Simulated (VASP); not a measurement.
# CdIn in VASP: further runs

The runs below take CdIn through single point, with PBEsol.

Everything below comes from runs of VASP 6.6.1. Logs are shortened: lines on timing, memory, paths and dates and some standing lists are left out, and cuts for length are marked.

## 1. The cell of the first run

The structure is hexagonal, space group P-6m2 (No. 187). The conventional cell has a = 3.055 Å, b = 3.055 Å, c = 5.701 Å, α = 90.00°, β = 90.00°, γ = 120.00°. Within 4.0 Å of Cd (site symmetry -6m2) lie 6 Cd at 3.05 Å and 6 In at 3.35 Å. In (site symmetry -6m2) has 6 In at 3.05 Å and 6 Cd at 3.35 Å within 4.0 Å.

## 2. Single point, PBEsol (strained)

Contents of INCAR:

```
SYSTEM = CdIn
  PREC = Accurate
  ENCUT = 520
  EDIFF = 1E-6
  ISMEAR = 0
  SIGMA = 0.1
  LREAL = .FALSE.
  LASPH = .TRUE.
  NELM = 100
  ALGO = Normal
  ISIF = 2
  LWAVE = .FALSE.
  LCHARG = .FALSE.
  GGA = PS
  NBANDS = 20
```

Contents of KPOINTS:

```
regular mesh
0
G
  15 15 8
  0 0 0
```

Contents of POSCAR:

```
CdIn
1.0
    3.0545780630      0.0000000000      0.0000000000
   -1.5272890316      2.6453422005      0.0000000000
    0.0000000000      0.0000000000      5.7012005508
Cd In
1 1
Direct
    0.0000000000      0.0000000000      0.5000000000
    0.6666666700      0.3333333300      0.0000000000
```

Potentials or basis: VASP PAW PBE potentials, release 64 (Cd, In_d).

Launch:

```
cat potpaw_PBE.64/Cd/POTCAR potpaw_PBE.64/In_d/POTCAR > POTCAR
mpirun -np 1 vasp_std > vasp.out
```

OUTCAR:

```text
SYSTEM = CdIn
   PREC = Accurate
   ENCUT = 520
   EDIFF = 1E-6
   ISMEAR = 0
   LREAL = .FALSE.
   LASPH = .TRUE.
   NELM = 100
   ISIF = 2
   GGA = PS

 ion  position               nearest neighbor table
   1  0.000  0.000  0.500-   2 3.35   2 3.35   2 3.35   2 3.35   2 3.35   2 3.35
   2  0.667  0.333  0.000-   1 3.35   1 3.35   1 3.35   1 3.35   1 3.35   1 3.35

  LATTYP: Found a hexagonal cell.
 ALAT       =     3.0545780630
 C/A-ratio  =     1.8664445410

  Lattice vectors:

 A1 = (   3.0545780630,   0.0000000000,   0.0000000000)
 A2 = (  -1.5272890316,   2.6453422005,   0.0000000000)
 A3 = (   0.0000000000,   0.0000000000,   5.7012005508)

Analysis of symmetry for initial positions (statically):
=====================================================================
 Subroutine PRICEL returns:
 Original cell was already a primitive cell.

 Routine SETGRP: Setting up the symmetry group for a
 hexagonal supercell.

 Subroutine GETGRP returns: Found 12 space group operations
 (whereof 12 operations were pure point group operations)
 out of a pool of 24 trial point group operations.

The static configuration has the point symmetry D_3h.

Analysis of symmetry for dynamics (positions and initial velocities):
=====================================================================
 Subroutine PRICEL returns:
 Original cell was already a primitive cell.

 Routine SETGRP: Setting up the symmetry group for a
 hexagonal supercell.

 Subroutine GETGRP returns: Found 12 space group operations
 (whereof 12 operations were pure point group operations)
 out of a pool of 24 trial point group operations.

The dynamic configuration has the point symmetry D_3h.

 Subroutine INISYM returns: Found 12 space group operations
 (whereof 12 operations are pure point group operations),
 and found     1 'primitive' translations

----------------------------------------------------------------------------------------

                                     Primitive cell

  volume of cell :      46.0680

  direct lattice vectors                    reciprocal lattice vectors
     3.054578063  0.000000000  0.000000000     0.327377457  0.189011463  0.000000000
    -1.527289032  2.645342201  0.000000000     0.000000000  0.378022926  0.000000000
     0.000000000  0.000000000  5.701200551     0.000000000  0.000000000  0.175401653

  length of vectors
     3.054578063  3.054578063  5.701200551     0.378022926  0.378022926  0.175401653

  position of ions in fractional coordinates (direct lattice)
     0.000000000  0.000000000  0.500000000
     0.666666670  0.333333330  0.000000000

  ion indices of the primitive-cell ions
   primitive index   ion index
                 1           1
                 2           2

----------------------------------------------------------------------------------------

 KPOINTS: regular mesh

Automatic generation of k-mesh.
 Grid dimensions read from file:
 generate k-points for:   15   15    8

 Generating k-lattice:

  Cartesian coordinates                     Fractional coordinates (reciprocal lattice)
     0.021825164  0.012600764  0.000000000     0.066666667  0.000000000  0.000000000
     0.000000000  0.025201528  0.000000000     0.000000000  0.066666667  0.000000000
     0.000000000  0.000000000  0.021925207     0.000000000  0.000000000  0.125000000

  Length of vectors
     0.025201528  0.025201528  0.021925207

  Shift w.r.t. Gamma in fractional coordinates (k-lattice)
     0.000000000  0.000000000  0.000000000

 Subroutine IBZKPT returns following result:
 ===========================================

 Found    135 irreducible k-points:

 Following reciprocal coordinates:
            Coordinates               Weight
  0.000000  0.000000  0.000000      1.000000
  0.066667  0.000000  0.000000      6.000000
  0.133333  0.000000  0.000000      6.000000
  0.200000  0.000000  0.000000      6.000000
  0.266667  0.000000  0.000000      6.000000
  0.333333  0.000000  0.000000      6.000000
[... 16 lines left out ...]
  0.333333  0.200000  0.000000     12.000000
  0.400000  0.200000  0.000000      6.000000
 [... further k-points ...]
   k-points           NKPTS =    135   k-points in BZ     NKDIM =    135   number of bands    NBANDS=     20
   number of dos      NEDOS =    301   number of ions     NIONS =      2
   total plane-waves  NPLWV =  24192
   dimension x,y,z NGX =    24 NGY =   24 NGZ =   42
   dimension x,y,z NGXF=    48 NGYF=   48 NGZF=   84
   ions per type =               1   1
   NGX,Y,Z   is equivalent  to a cutoff of  13.06, 13.06, 12.25 a.u.
   NGXF,Y,Z  is equivalent  to a cutoff of  26.12, 26.12, 24.49 a.u.
 SYSTEM =  CdIn
   PREC   = accura    normal or accurate (medium, high low for compatibility)
   ISTART =      0    job   : 0-new  1-cont  2-samecut
   ICHARG =      2    charge: 1-file 2-atom 10-const
   ISPIN  =      1    spin polarized calculation?
   LNONCOLLINEAR =      F non collinear calculations
   LSORBIT =      F    spin-orbit coupling
   LASPH  =      T    aspherical Exc in radial PAW
   ENCUT  =  520.0 eV  38.22 Ry    6.18 a.u.   5.68  5.68 10.60*2*pi/ulx,y,z
   NELM   =    100;   NELMIN=  2; NELMDL= -5     # of ELM steps
   EDIFF  = 0.1E-05   stopping-criterion for ELM
   LREAL  =      F    real-space projection
   EDIFFG = 0.1E-04   stopping-criterion for IOM
   NSW    =      0    number of steps for IOM
   IBRION =     -1    ionic relax: 0-MD 1-quasi-New 2-CG
   NFREE  =      0    steps in history (QN), initial steepest desc. (CG)
   ISIF   =      2    stress and relaxation
   ISYM   =      2    0-nonsym 1-usesym 2-fastsym
   POTIM  = 0.5000    time-step for ionic-motion
   TEBEG  =    0.0;   TEEND  =   0.0 temperature during run
   PSTRESS=    0.0 pullay stress
   NELECT =      25.0000    total number of electrons
   NUPDOWN=      -1.0000    fix difference up-down
   EMIN   =  10.00;   EMAX   =-10.00  energy-range for DOS
   EFERMI =   0.00;   METHOD = LEGACY
   ISMEAR =     0;   SIGMA  =   0.10  broadening in eV -4-tet -1-fermi 0-gaus
   EFERMI_NEDOS =   21; number of points for ismear=-14 and -15
   IALGO  =     38    algorithm
   IMIX   =      4    mixing-type and parameters
     AMIX     =   0.40;   BMIX     =  1.00
     AMIX_MAG =   1.60;   BMIX_MAG =  1.00
  volume/ion in A,a.u.               =      23.03       155.44
  Fermi-wavevector in a.u.,A,eV,Ry     =   1.335329  2.523406 24.260606  1.783104
  Thomas-Fermi vector in A             =   2.464042
   LORBIT       =      0    0 simple, 1 ext, 2 COOP (PROOUT), +10 PAW based schemes
   GGA     = PS    functional components
   LHFCALC =     F    Hartree Fock is set to
   AEXX    =    0.0000 exact exchange contribution
   IVDW    =     0    specifies the selected vdW correction
   LEPSILON=     F    determine dielectric tensor
   LRPA    =     F    only Hartree local field effects (RPA)
 non-spin polarized calculation
 Gauss-broadening in eV      SIGMA  =   0.10
  energy-cutoff  :      520.00
  volume of cell :       46.07
 maximum number of plane-waves:      1260
 NGX is ok and might be reduce to    24
   NGX = 11   NGY = 11   NGZ = 21

 number of electron      24.9999997 magnetization

 Free energy of the ion-electron system (eV)
  ---------------------------------------------------
  ext. energy  EPLUGINS =         0.00000000
  ---------------------------------------------------
  free energy    TOTEN  =        -4.06012635 eV

  energy without entropy =       -4.05762257  energy(sigma->0) =       -4.05887446

 E-fermi :   5.6817     XC(G=0): -10.9438

 val. band max:        5.6720971718   @ k =   0.2667   0.2667   0.0000
 cond. band min:       5.7098198232   @ k =   0.3333   0.0667   0.0000
 fundamental gap:      0.0377226514
 Fermi energy:         5.6816971745

 k-point     1 :       0.0000    0.0000    0.0000
  band No.  band energies     occupation
      1      -9.2770      2.00000
      2      -9.1167      2.00000
      3      -9.1167      2.00000
      4      -8.7630      2.00000
      5      -8.7630      2.00000
      6      -4.1366      2.00000
[... 12 lines left out ...]
     19      20.0259      0.00000
     20      20.0260      0.00000

 k-point     2 :       0.0667    0.0000    0.0000
  band No.  band energies     occupation
      1      -9.2592      2.00000
      2      -9.1233      2.00000
      3      -9.0933      2.00000
      4      -8.7806      2.00000
      5      -8.7666      2.00000
      6      -4.0544      2.00000
[... 12 lines left out ...]
     19      20.2881      0.00000
     20      20.6272      0.00000

 k-point     3 :       0.1333    0.0000    0.0000
  band No.  band energies     occupation
      1      -9.2293      2.00000
      2      -9.1224      2.00000
      3      -9.0266      2.00000
      4      -8.8294      2.00000
      5      -8.7765      2.00000
      6      -3.8511      2.00000
[... 12 lines left out ...]
     19      19.1632      0.00000
     20      19.4263      0.00000

 k-point     4 :       0.2000    0.0000    0.0000
  band No.  band energies     occupation
      1      -9.2493      2.00000
      2      -9.0603      2.00000
      3      -8.9266      2.00000
      4      -8.8997      2.00000
      5      -8.7912      2.00000
      6      -3.6847      2.00000
[... 12 lines left out ...]
     19      17.3599      0.00000
     20      19.4392      0.00000

 k-point     5 :       0.2667    0.0000    0.0000
  band No.  band energies     occupation
      1      -9.3000      2.00000
      2      -8.9778      2.00000
      3      -8.9661      2.00000
      4      -8.8093      2.00000
      5      -8.8080      2.00000
      6      -3.7336      2.00000
[... 12 lines left out ...]
     19      17.3476      0.00000
     20      18.5604      0.00000

 k-point     6 :       0.3333    0.0000    0.0000
  band No.  band energies     occupation
      1      -9.3535      2.00000
      2      -9.0503      2.00000
      3      -8.8754      2.00000
      4      -8.8240      2.00000
      5      -8.6946      2.00000
      6      -3.8261      2.00000
[... 12 lines left out ...]
     19      17.6669      0.00000
     20      18.2814      0.00000

 k-point     7 :       0.4000    0.0000    0.0000
  band No.  band energies     occupation
      1      -9.3964      2.00000
      2      -9.1055      2.00000
      3      -8.8365      2.00000
      4      -8.8064      2.00000
      5      -8.6030      2.00000
      6      -3.9022      2.00000
[... 12 lines left out ...]
     19      17.0357      0.00000
     20      18.1111      0.00000
[... 277 lines left out ...]
 k-point    20 :       0.4000    0.1333    0.0000
  band No.  band energies     occupation
      1      -9.3139      2.00000
      2      -9.1145      2.00000
      3      -8.8833      2.00000
      4      -8.7852      2.00000
      5      -8.6293      2.00000
      6      -3.7810      2.00000
[... 12 lines left out ...]
     19      15.4192      0.00000
     20      19.1883      0.00000

 k-point    21 :       0.2000    0.2000    0.0000
  band No.  band energies     occupation
      1      -9.1802      2.00000
      2      -9.0333      2.00000
      3      -9.0301      2.00000
      4      -8.8636      2.00000
      5      -8.6906      2.00000
      6      -3.5437      2.00000
[... 12 lines left out ...]
     19      15.0217      0.00000
     20      18.6469      0.00000

 k-point    22 :       0.2667    0.2000    0.0000
  band No.  band energies     occupation
      1      -9.1810      2.00000
      2      -9.0659      2.00000
      3      -8.9516      2.00000
      4      -8.8955      2.00000
      5      -8.6665      2.00000
      6      -3.5624      2.00000
[... 12 lines left out ...]
     19      14.2939      0.00000
     20      19.7361      0.00000

 k-point    23 :       0.3333    0.2000    0.0000
  band No.  band energies     occupation
      1      -9.1929      2.00000
      2      -9.0856      2.00000
      3      -8.9191      2.00000
      4      -8.8536      2.00000
      5      -8.6848      2.00000
      6      -3.5922      2.00000
[... 12 lines left out ...]
     19      13.9710      0.00000
     20      20.9889      0.00000

 k-point    24 :       0.4000    0.2000    0.0000
  band No.  band energies     occupation
      1      -9.1982      2.00000
      2      -9.0921      2.00000
      3      -8.9278      2.00000
      4      -8.7897      2.00000
      5      -8.7196      2.00000
      6      -3.6044      2.00000
[... 12 lines left out ...]
     19      13.8717      0.00000
     20      21.3186      0.00000

 [... further k-points ...]
[... 5 lines left out ...]
  --------------------------------------------------------------------------------------
  -------------------------------------------------------------------------------------
  Total        0.7445006      0.7445006      0.1676105     -0.0000000      0.0000000      0.0000000
  in kB       25.8926354     25.8926354      5.8292454     -0.0000000      0.0000000      0.0000000
  external PRESSURE =      19.2048387 kB  Pullay stress =       0.0000000 kB

 VOLUME and BASIS-vectors are now :
 -----------------------------------------------------------------------------
  energy-cutoff  :      520.00
  volume of cell :       46.07
      direct lattice vectors                 reciprocal lattice vectors
     3.054578063  0.000000000  0.000000000     0.327377457  0.189011463  0.000000000
    -1.527289032  2.645342201  0.000000000     0.000000000  0.378022926  0.000000000
     0.000000000  0.000000000  5.701200551     0.000000000  0.000000000  0.175401653

 POSITION                                       TOTAL-FORCE (eV/Angst)
 -----------------------------------------------------------------------------------
      0.00000      0.00000      2.85060         0.000000      0.000000      0.000000
      1.52729      0.88178      0.00000         0.000000     -0.000000      0.000000
 -----------------------------------------------------------------------------------
    total drift:                               -0.000005      0.000003      0.000000

  FREE ENERGIE OF THE ION-ELECTRON SYSTEM (eV)
  ---------------------------------------------------
  free  energy   TOTEN  =        -4.0601263518 eV

  energy  without entropy=       -4.0576225711  energy(sigma->0) =       -4.05887446
```

Run time: 45 s. Hardware: 1 thread of Intel Xeon Platinum 8488C (Sapphire Rapids), shared host; peak memory 0.25 GiB.

Results:

```yaml
Free_energy: -4.0601 eV
Pressure: 1.9 GPa
Band_gap_on_the_k_mesh: zero (an odd number of electrons rules out a gap without spin polarisation)
```

Stress tensor (GPa, compression positive):
```
2.59 0.00 0.00
0.00 2.59 0.00
0.00 0.00 0.58
```

Levels at points of the mesh, in eV from the Fermi level:
```tsv
k point	band 11	band 12	band 13	band 14	band 15	band 16
(0.00, 0.00, 0.00)	-8.52	-4.31	-3.69	9.21	12.07	12.07
(0.00, 0.00, 0.50)	-8.52	-7.43	2.37	2.53	12.38	12.38
```

Caveat: the cell differs from its parent crystal (strained); the PAW data sets were made with another functional, which shifts forces and pressure a little; spin-orbit coupling is left out, which moves the levels of the heavy elements.

## 3. Single point, PBEsol (strained)

Contents of INCAR:

```
  PREC = Accurate
  ENCUT = 520
  EDIFF = 1E-6
  ISMEAR = 0
  SIGMA = 0.1
  LREAL = F
  LASPH = T
  NELM = 100
  ALGO = Normal
  ISIF = 2
  LWAVE = F
  LCHARG = F
  GGA = PS
  NBANDS = 20
```

Contents of KPOINTS:

```
Automatic mesh
0
Gamma
  15 15 8
```

Contents of POSCAR:

```
CdIn
1.0
    3.2035765098      0.0000000000      0.0000000000
   -1.6017882550      2.7743786405      0.0000000000
    0.0000000000      0.0000000000      5.5421861393
Cd In
1 1
Direct
    0.0000000000      0.0000000000      0.5000000000
    0.6666666700      0.3333333300      0.0000000000
```

Potentials or basis: VASP PAW PBE potentials, release 64 (Cd, In_d).

Launch:

```
cat potpaw_PBE.64/Cd/POTCAR potpaw_PBE.64/In_d/POTCAR > POTCAR
mpirun -np 1 vasp_std > vasp.out
```

Run time: 50 s. Hardware: 1 thread of Intel Xeon Platinum 8488C (Sapphire Rapids), shared host; peak memory 0.26 GiB.

It converged, with:

| Quantity | Value |
| --- | --- |
| Free energy | -4.0694 eV |
| Pressure | -1.5 GPa |
| Band gap on the k mesh | zero (an odd number of electrons rules out a gap without spin polarisation) |

Stress tensor (GPa, compression positive):
```
-1.24  0.00  0.00
 0.00 -1.24  0.00
 0.00  0.00 -2.11
```

Levels at points of the mesh, in eV from the Fermi level:
```tsv
k point	band 9	band 10	band 11	band 12	band 13	band 14	band 15	band 16
(0.00, 0.00, 0.00)	-8.82	-8.44	-8.44	-3.48	-3.11	10.38	10.38	10.79
(0.00, 0.00, 0.50)	-8.44	-8.44	-8.43	-6.94	3.41	3.56	10.75	10.75
```

Caveat: the cell differs from its parent crystal (strained); the PAW data sets were made with another functional, which shifts forces and pressure a little; spin-orbit coupling is left out, which moves the levels of the heavy elements.

(Part 1 of 2 ends here.)

The gap in the log of VASP goes by the Fermi energy; the results here count the filled bands.